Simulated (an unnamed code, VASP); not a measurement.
# Cross-check of As2S3 (Orpiment) between VASP and the unnamed code, part 2 of 2

One calculation is typed for both programs; each brings its own data sets. How far apart do they land? The cell is taken from a series of runs on this material, whose earlier steps may have relaxed, scaled, displaced or heated it; both programs get it as it stands.

VASP 6.6.1 and the unnamed code.

So far: The starting structure; VASP: relaxation of cell and atoms, PBEsol.

## 2. VASP: relaxation of cell and atoms, PBEsol (continued)

Level of this step: PBEsol; plane waves and PAW (As, S) (VASP).

Numbers of over 12 decimals in the logs are rounded to 6 here.

Parts of OUTCAR (step 2):

```text
ion  position               nearest neighbor table
   1  0.393  0.191  0.262-  13 2.29   9 2.29  17 2.32
   2  0.607  0.691  0.238-  14 2.29  10 2.29  18 2.32
   3  0.607  0.809  0.738-  15 2.29  11 2.29  19 2.32
   4  0.393  0.309  0.762-  16 2.29  12 2.29  20 2.32
   5  0.118  0.324  0.487-   9 2.26  20 2.32  13 2.32
   6  0.882  0.824  0.013-  10 2.26  19 2.32  14 2.32
   7  0.882  0.676  0.513-  11 2.26  18 2.32  15 2.32
   8  0.118  0.176  0.987-  12 2.26  17 2.32  16 2.32
   9  0.900  0.119  0.399-   5 2.26   1 2.29
  10  0.100  0.619  0.101-   6 2.26   2 2.29
  11  0.100  0.881  0.601-   7 2.26   3 2.29
  12  0.900  0.381  0.899-   8 2.26   4 2.29
  13  0.345  0.403  0.345-   1 2.29   5 2.32
  14  0.655  0.903  0.155-   2 2.29   6 2.32
  15  0.655  0.597  0.655-   3 2.29   7 2.32
  16  0.345  0.097  0.845-   4 2.29   8 2.32
  17  0.576  0.294  0.120-   1 2.32   8 2.32
  18  0.424  0.794  0.380-   2 2.32   7 2.32
  19  0.424  0.706  0.880-   3 2.32   6 2.32
  20  0.576  0.206  0.620-   4 2.32   5 2.32

  LATTYP: Found a simple monoclinic cell.
 ALAT       =     4.0567067096
 B/A-ratio  =     2.3436659638
 C/A-ratio  =     2.8329152100
 COS(beta)  =    -0.0088186749

 Subroutine GETGRP returns: Found  4 space group operations
 (whereof  2 operations were pure point group operations)

The static configuration has the point symmetry S_2 .
 The point group associated with its full space group is C_2h.

 Found     24 irreducible k-points:

   k-points           NKPTS =     24   k-points in BZ     NKDIM =     24   number of bands    NBANDS=     76

   dimension x,y,z NGX =    30 NGY =   70 NGZ =   90
   dimension x,y,z NGXF=    60 NGYF=  140 NGZF=  180

   ENCUT  =  500.0 eV  36.75 Ry    6.06 a.u.   7.40 17.33 22.16*2*pi/ulx,y,z

   NELECT =     112.0000    total number of electrons

 k-points in reciprocal lattice and weights: Automatic mesh
   0.00000000  0.00000000  0.00000000       0.021
   0.16666667  0.00000000  0.00000000       0.042
   0.33333333  0.00000000  0.00000000       0.042
   0.50000000  0.00000000 -0.00000000       0.021
   0.00000000  0.25000000  0.00000000       0.042
   0.16666667  0.25000000  0.00000000       0.083
   0.33333333  0.25000000  0.00000000       0.083
   0.50000000  0.25000000 -0.00000000       0.042
   0.00000000  0.50000000  0.00000000       0.021
[...]
0.33333333  0.50000000  0.50000000       0.042
   0.50000000  0.50000000  0.50000000       0.021

 average (electrostatic) potential at core
       1 -51.2067       2 -51.2067       3 -51.2067       4 -51.2067       5 -51.2603
       6 -51.2603       7 -51.2603       8 -51.2603       9 -87.6576      10 -87.6576
      11 -87.6576      12 -87.6576      13 -87.7520      14 -87.7520      15 -87.7520
      16 -87.7520      17 -87.6022      18 -87.6022      19 -87.6022      20 -87.6022

 E-fermi :   4.3118

 k-point     1 :       0.0000    0.0000    0.0000
  band No.  band energies     occupation
    ...
     52       2.8175      2.00000
     53       2.8191      2.00000
     54       2.9155      2.00000
     55       3.1060      2.00000
     56       3.3031      2.00000
     57       5.0721      0.00000
     58       5.4490      0.00000
     59       5.4633      0.00000
     60       5.6067      0.00000
     61       5.6968      0.00000
    ...

 k-point     2 :       0.1667    0.0000    0.0000
  band No.  band energies     occupation
    ...
     52       2.8775      2.00000
     53       2.9858      2.00000
     54       3.0161      2.00000
     55       3.1562      2.00000
     56       3.2595      2.00000
     57       5.2590      0.00000
     58       5.5288      0.00000
     59       5.6261      0.00000
     60       5.9214      0.00000
     61       5.9280      0.00000
    ...

 k-point     3 :       0.3333    0.0000    0.0000
  band No.  band energies     occupation
    ...
     52       2.6686      2.00000
     53       2.7769      2.00000
     54       2.9876      2.00000
     55       3.1449      2.00000
     56       3.5538      2.00000
     57       5.6152      0.00000
     58       6.0317      0.00000
     59       6.0853      0.00000
     60       6.1384      0.00000
     61       6.4207      0.00000
    ...

  Total       -0.0173870     -0.0296147      0.0892689      0.0000000      0.0000000      0.0145294
  in kB       -0.0628561     -0.1070605      0.3227174      0.0000000      0.0000000      0.0525256
  external PRESSURE =       0.0509336 kB  Pullay stress =       0.0000000 kB

  energy-cutoff  :      500.00
  volume of cell :      443.19
      direct lattice vectors                 reciprocal lattice vectors
     4.056710155  0.000000000 -0.005303919     0.246615669  0.000000000  0.084520068
     0.000000000  9.504242729  0.000000000     0.000000000  0.105216168  0.000000000
    -3.941219235  0.000000000 11.499830088     0.000113743  0.000000000  0.086996789

 POSITION                                       TOTAL-FORCE (eV/Angst)
 -----------------------------------------------------------------------------------
      0.55688      1.81728      3.01250        -0.001296      0.002092      0.002659
      1.52922      6.56940      2.73211         0.001296      0.002092     -0.002659
     -0.44139      7.68696      8.48202         0.001296     -0.002092     -0.002659
     -1.41373      2.93484      8.76242        -0.001296     -0.002092      0.002659
     -1.43897      3.08101      5.59592        -0.001432     -0.000265     -0.004052
      3.52507      7.83313      0.14869         0.001432     -0.000265      0.004052
      1.55446      6.42323      5.89861         0.001432      0.000265      0.004052
     -3.40958      1.67111     11.34583        -0.001432      0.000265     -0.004052
      2.07773      1.13151      4.58507         0.000413     -0.001763      0.000487
      0.00837      5.88363      1.15954        -0.000413     -0.001763     -0.000487
     -1.96224      8.37274      6.90946        -0.000413      0.001763     -0.000487
      0.10712      3.62061     10.33498         0.000413      0.001763      0.000487
      0.03974      3.83119      3.97100        -0.000058      0.003785     -0.001153
      2.04636      8.58331      1.77361         0.000058      0.003785      0.001153
      0.07575      5.67305      7.52352         0.000058     -0.003785      0.001153
     -1.93087      0.92093      9.72092        -0.000058     -0.003785     -0.001153
      1.86741      2.79791      1.37175         0.001353      0.002462      0.000372
      0.21869      7.55003      4.37286        -0.001353      0.002462     -0.000372
     -1.75192      6.70634     10.12277        -0.001353     -0.002462     -0.000372
     -0.10320      1.95421      7.12167         0.001353     -0.002462      0.000372
 -----------------------------------------------------------------------------------
    total drift:                                0.000000     -0.000000      0.000000

  FREE ENERGIE OF THE ION-ELECTRON SYSTEM (eV)
  ---------------------------------------------------
  free  energy   TOTEN  =       -96.0686243586 eV

  energy  without entropy=      -96.0686243586  energy(sigma->0) =      -96.06862436

 reached required accuracy - stopping structural energy minimisation

 total charge
# of ion       s       p       d       tot
------------------------------------------
    1        1.333   1.238   0.088   2.659
    2        1.333   1.238   0.088   2.659
    3        1.333   1.238   0.088   2.659
    4        1.333   1.238   0.088   2.659
    5        1.327   1.246   0.088   2.661
    6        1.327   1.246   0.088   2.661
    7        1.327   1.246   0.088   2.661
    8        1.327   1.246   0.088   2.661
    9        1.371   2.282   0.000   3.653
   10        1.371   2.282   0.000   3.653
   11        1.371   2.282   0.000   3.653
   12        1.371   2.282   0.000   3.653
   13        1.361   2.290   0.000   3.651
   14        1.361   2.290   0.000   3.651
   15        1.361   2.290   0.000   3.651
   16        1.361   2.290   0.000   3.651
   17        1.367   2.269   0.000   3.637
   18        1.367   2.269   0.000   3.637
   19        1.367   2.269   0.000   3.637
   20        1.367   2.269   0.000   3.637
--------------------------------------------------
tot         27.040  37.300   0.704  65.043

[... 3 further parts left out ...]
```

CONTCAR:

```
As2S3
   1.00000000000000
     4.0567101545226469    0.0000000000000000   -0.0053039186961476
     0.0000000000000000    9.5042427292290927    0.0000000000000000
    -3.9412192347720234    0.0000000000000000   11.4998300875906985
  As              S
     8    12
Direct
     0.3919520398206317    0.1912075203934645    0.2621414245523068
     0.6080479601793684    0.6912075203934646    0.2378585754476933
     0.6080479601793684    0.8087924796065354    0.7378585754476932
     0.3919520398206317    0.3087924796065355    0.7621414245523068
     0.1180953992904893    0.3241718274346647    0.4866632172870068
     0.8819046007095106    0.8241718274346650    0.0133367827129931
     0.8819046007095106    0.6758281725653350    0.5133367827129931
     0.1180953992904893    0.1758281725653351    0.9866632172870069
     0.8999302877674699    0.1190527827596252    0.3991223734545443
     0.1000697122325300    0.6190527827596253    0.1008776265454557
     0.1000697122325300    0.8809472172403747    0.6008776265454558
     0.8999302877674699    0.3809472172403748    0.8991223734545442
     0.3454297717910123    0.4031029673709033    0.3454690970980333
     0.6545702282089878    0.9031029673709032    0.1545309029019667
     0.6545702282089878    0.5968970326290968    0.6545309029019668
     0.3454297717910123    0.0968970326290967    0.8454690970980332
     0.5764724235864797    0.2943850174806615    0.1195504789077650
     0.4235275764135202    0.7943850174806616    0.3804495210922350
     0.4235275764135202    0.7056149825193384    0.8804495210922352
     0.5764724235864797    0.2056149825193384    0.6195504789077648
```

The PAW data sets were made with PBE, which is usual practice but a small mismatch for other functionals. The run keeps the 4 symmetry operations of its start, so it cannot find a distortion of lower symmetry.

## 3. The unnamed code: relaxation of cell and atoms, PBEsol

The unnamed code runs on its default PAW (the set named soft_2) files.

The same cell, functional and mesh now go to the unnamed code, which takes its cutoff from its data sets.

Input file input.yaml:

```yaml
crystal:
  lattice:
    - [4.0567034435, 0.0, -0.0051477381]
    - [0.0, 9.5075654404, 0.0]
    - [-3.940774075, 0.0, 11.4968691409]
  atoms:
    - { symbol: As, position: [0.3926031664, 0.191367046, 0.262292235] }
    - { symbol: As, position: [0.6073968336, 0.691367046, 0.237707765] }
    - { symbol: As, position: [0.6073968336, 0.808632954, 0.737707765] }
    - { symbol: As, position: [0.3926031664, 0.308632954, 0.762292235] }
    - { symbol: As, position: [0.1183407906, 0.3239470769, 0.4865169362] }
    - { symbol: As, position: [0.8816592094, 0.8239470769, 0.0134830638] }
    - { symbol: As, position: [0.8816592094, 0.6760529231, 0.5134830638] }
    - { symbol: As, position: [0.1183407906, 0.1760529231, 0.9865169362] }
    - { symbol: S, position: [0.8997378753, 0.1191592255, 0.399181789] }
    - { symbol: S, position: [0.1002621247, 0.6191592255, 0.100818211] }
    - { symbol: S, position: [0.1002621247, 0.8808407745, 0.600818211] }
    - { symbol: S, position: [0.8997378753, 0.3808407745, 0.899181789] }
    - { symbol: S, position: [0.3452389146, 0.4029154341, 0.3454251011] }
    - { symbol: S, position: [0.6547610854, 0.9029154341, 0.1545748989] }
    - { symbol: S, position: [0.6547610854, 0.5970845659, 0.6545748989] }
    - { symbol: S, position: [0.3452389146, 0.0970845659, 0.8454251011] }
    - { symbol: S, position: [0.5761129975, 0.294274977, 0.1195756558] }
    - { symbol: S, position: [0.4238870025, 0.794274977, 0.3804243442] }
    - { symbol: S, position: [0.4238870025, 0.705725023, 0.8804243442] }
    - { symbol: S, position: [0.5761129975, 0.205725023, 0.6195756558] }
kpoints:
  mp_grid: { grid: [6, 4, 2] }
hamiltonian:
  xc: pbesol
scf:
  occupations: { method: fixed }
output:
  forces: true
  stress: true
  eigenvalues: true
relax:
  adjacent_minimum: "off"
  f_tol: 0.001
  max_steps: 60
  cell: { stress_tol: 0.01 }
```

The run is started by

```bash
$ dft run input.yaml --threads 16 --pin off --max-ram 61440MiB --backend cuda --events-out ev --progress --plain --runs-dir out --max-vram 78GiB
```

Log:

```text
Engine: dft, aarch64-unknown-linux-gnu
Pseudopotentials: kind: paw
Pseudopotential: As, paw, valence charge 15, recommended cutoff 420 eV (normal), As.paw
Pseudopotential: S, paw, valence charge 6, recommended cutoff 420 eV (normal), S.paw
Functional definition: PBEsol
  exchange = pbesol_x
  correlation = pbesol_c
concurrent solve slots: 12 of 16 are kept, ahead of what memory takes: no pass of the eigensolver takes more rounds on 12
device memory: the entry about to start is reckoned to put 15.8 GiB on a device that reports 159.5 GiB free (of which the cap on the GPU budget leaves the run 78.0 GiB)
GPU FFT provider: cuFFT
GPU libraries: cuBLAS 13.8.1, cuFFT 12.4.0, cuSOLVER 12.3.2
GPU matrix products: emulated (plane waves: as basis.precision tells), large ones in fixed point in workspaces of 1.00 GiB
[...]
Basis set: ecut = 420 eV, 8667 PW (Γ), exchange–correlation on 60×128×180 points (8 copies of the dense FFT grid, shifted against one another)
[...]
k-points: 24 of 48
[...]
- { symbol: S, position: [0.654408, 0.902991, 0.154580] }
    - { symbol: S, position: [0.654408, 0.597009, 0.654580] }
    - { symbol: S, position: [0.345592, 0.097009, 0.845420] }
    - { symbol: S, position: [0.576296, 0.294354, 0.119483] }
    - { symbol: S, position: [0.423704, 0.794354, 0.380517] }
    - { symbol: S, position: [0.423704, 0.705646, 0.880517] }
    - { symbol: S, position: [0.576296, 0.205646, 0.619483] }
```

Wall time 10 s (1 × NVIDIA GB200 (shared by up to 2 runs) with 16 threads of Arm Neoverse V2, shared host); peak memory 1.3 GiB.

## 4. Differences

Known differences besides the potentials themselves: fixed occupations in the unnamed code, narrow Gaussian smearing in VASP; the data sets hold 192 valence electrons in the unnamed code (on its default PAW (the set named soft_2) files) and 112 in VASP; the cutoff is 420 eV in the unnamed code and 500 eV in VASP; the unnamed code makes its cores anew for this functional, VASP keeps those of its PBE data sets. Total energies have different zeros and are not compared.

The two programs side by side:

```tsv
quantity	unnamed code	VASP	difference
volume (Å³)	443.07	443.19	-0.03 %
edge a after relaxation, in the typed setting (Å)	4.057	4.057	+0.01 %
edge b after relaxation, in the typed setting (Å)	9.503	9.504	-0.01 %
edge c after relaxation, in the typed setting (Å)	12.153	12.156	-0.03 %
```

## 5. Results

```json
{
 "difference in volume (relaxation of cell and atoms, PBEsol)": "-0.026 %"
}
```

The difference in volume is -0.026 % (relaxation of cell and atoms, PBEsol), within the 1.2 % picked in this series as the mark of a large difference, as far as the stopping tolerances let one tell. The data sets hold unlike numbers of valence electrons (192 in the unnamed code and 112 in VASP), so part of the differences may come from the potentials. 1 further pair of this series is not shown here. Such differences can come from data sets, numerical settings and the points named under the comparisons, not from the functional's error against experiment.

[Lines on the potential files, build, host, timing and source positions are cut from VASP's logs without a mark.]

[Logs are printed without paths, hosts, clocks, repeated set-up lines and the standing remarks that a program may print on its own settings, such as how far it seeks lower states.]

[Hosts, paths, dates, database ids (printed as entryN), source tags and the programs' standing remarks are cut or masked in the printed files.]

[VASP runs that did not converge can be left out without a line of their own.]
